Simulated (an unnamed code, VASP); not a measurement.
# MgTl2: VASP beside the unnamed code

The input INCAR:

```
SYSTEM = MgTl2
ALGO = Fast
EDIFF = 1E-6
ENCUT = 520
GGA = PS
ISIF = 2
ISMEAR = 0
LASPH = .TRUE.
LCHARG = .FALSE.
LREAL = .FALSE.
LWAVE = .FALSE.
NBANDS = 21
NELM = 100
PREC = Accurate
SIGMA = 0.1
```

Contents of KPOINTS:

```
k-points
0
G
  15 15 6
  0 0 0
```

POSCAR

```
MgTl2
1.0
    3.3378304499      0.0000000000      0.0000000000
   -1.6689152249      2.8906459631      0.0000000000
    0.0000000000      0.0000000000      7.9615164565
Mg Tl
1 2
Direct
    0.0000000000      0.0000000000      0.0000000000
    0.3333333333      0.6666666667      0.6818770280
    0.6666666667      0.3333333333      0.3181229720
```

Input for the unnamed code:

```yaml
crystal:
  lattice:
    - [3.3378304499, 0.0, 0.0]
    - [-1.6689152249, 2.8906459631, 0.0]
    - [0.0, 0.0, 7.9615164565]
  atoms:
    - { symbol: Mg, position: [0.0, 0.0, 0.0] }
    - { symbol: Tl, position: [0.3333333333, 0.6666666667, 0.681877028] }
    - { symbol: Tl, position: [0.6666666667, 0.3333333333, 0.318122972] }
basis:
  ecutwfc: 420
kpoints:
  mp_grid: { grid: [15, 15, 6] }
hamiltonian:
  xc: pbesol
scf:
  occupations: { method: gaussian, width: 0.1 }
output:
  forces: true
  stress: true
  eigenvalues: true
  populations: true
```

Alike in both runs: task single point; functional PBEsol; k mesh 15 × 15 × 6; occupations gaussian, width 0.1 eV; no spin polarisation.

```csv
,VASP,unnamed code
version,VASP 6.6.1,unnamed code
potentials or method,"VASP PAW PBE potentials, release 64 (Mg, Tl_d)","scalar-relativistic, plane waves, PAW"
plane-wave cutoff (eV),520,420
valence electrons in the cell,28,36
```

The unnamed code gave:

* gap on the k mesh at the Fermi level (eV): none
* pressure (GPa): 0.5
* largest component of the traceless stress (GPa): 1.70
* rms of the force components (eV/Å): 0.057

**Question.** Estimate VASP's values.

**Answer.** gap on the k mesh at the Fermi level (eV): none; pressure (GPa): 0.5; largest component of the traceless stress (GPa): 1.72; rms of the force components (eV/Å): 0.054.

Atom by atom the forces differ by 0.002 eV/Å (rms over components). A gap of «none» marks a metal or a gap that the smearing closes. The two sets of potentials don't hold the same shells in valence.

Caveats: the PAW data sets were made with another functional, which shifts forces and pressure a little (VASP). The runs have no spin-orbit coupling, so splittings on Tl are missing.
